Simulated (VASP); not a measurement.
A run of VASP 6.6.1:

The input INCAR:

```
SYSTEM = SrCu2Sb2
PREC = Accurate
ENCUT = 600
EDIFF = 1E-7
ISMEAR = 1
SIGMA = 0.1
LREAL = .False.
LASPH = .True.
NELM = 80
ALGO = Normal
ISIF = 3
LWAVE = .False.
LCHARG = .False.
GGA = PE
IVDW = 12
IBRION = 2
NSW = 90
EDIFFG = -0.005
KPAR = 4
```

KPOINTS

```
regular mesh
0
Gamma
  8 8 4
  0 0 0
```

POSCAR

```
SrCu2Sb2                                
1.0
    4.5182463040      0.0000000000      0.0000000000
    0.0000000000      4.5182463040     -0.0000000000
    0.0000000000      0.0000000000     10.7144992105
  Sr              Cu              Sb            
     2     4     4
Direct
     0.5000000000000000    0.0000000000000000    0.2375705870190801
     0.0000000000000000    0.5000000000000000    0.7624294129809200
     0.5000000000000000    0.0000000000000000    0.6340505202157770
     0.0000000000000000    0.0000000000000000    0.0000000000000000
     0.0000000000000000    0.5000000000000000    0.3659494797842229
     0.5000000000000000    0.5000000000000000    0.0000000000000000
     0.0000000000000000    0.5000000000000000    0.1293492793969230
     0.5000000000000000    0.5000000000000000    0.5000000000000000
     0.0000000000000000    0.0000000000000000    0.5000000000000000
     0.5000000000000000    0.0000000000000000    0.8706507206030767
```

Potentials or basis: VASP PAW PBE potentials, release 64 (Sr_sv, Cu, Sb).

Command:

```console
$ cat potpaw_PBE.64/Sr_sv/POTCAR potpaw_PBE.64/Cu/POTCAR potpaw_PBE.64/Sb/POTCAR > POTCAR
$ mpirun -np 4 vasp_std > vasp.out
```

Hardware: 4 MPI ranks on Intel(R) Xeon(R) Platinum 8559C (Emerald Rapids), on a shared host.

Problem. How long does it take, and how much memory?

Solution. It took 9.5 min on 4 MPI ranks on Intel(R) Xeon(R) Platinum 8559C (Emerald Rapids), on a shared host, peak memory 0.71 GiB a rank. Counts: scf iterations 70, k points 45, ion steps 8.
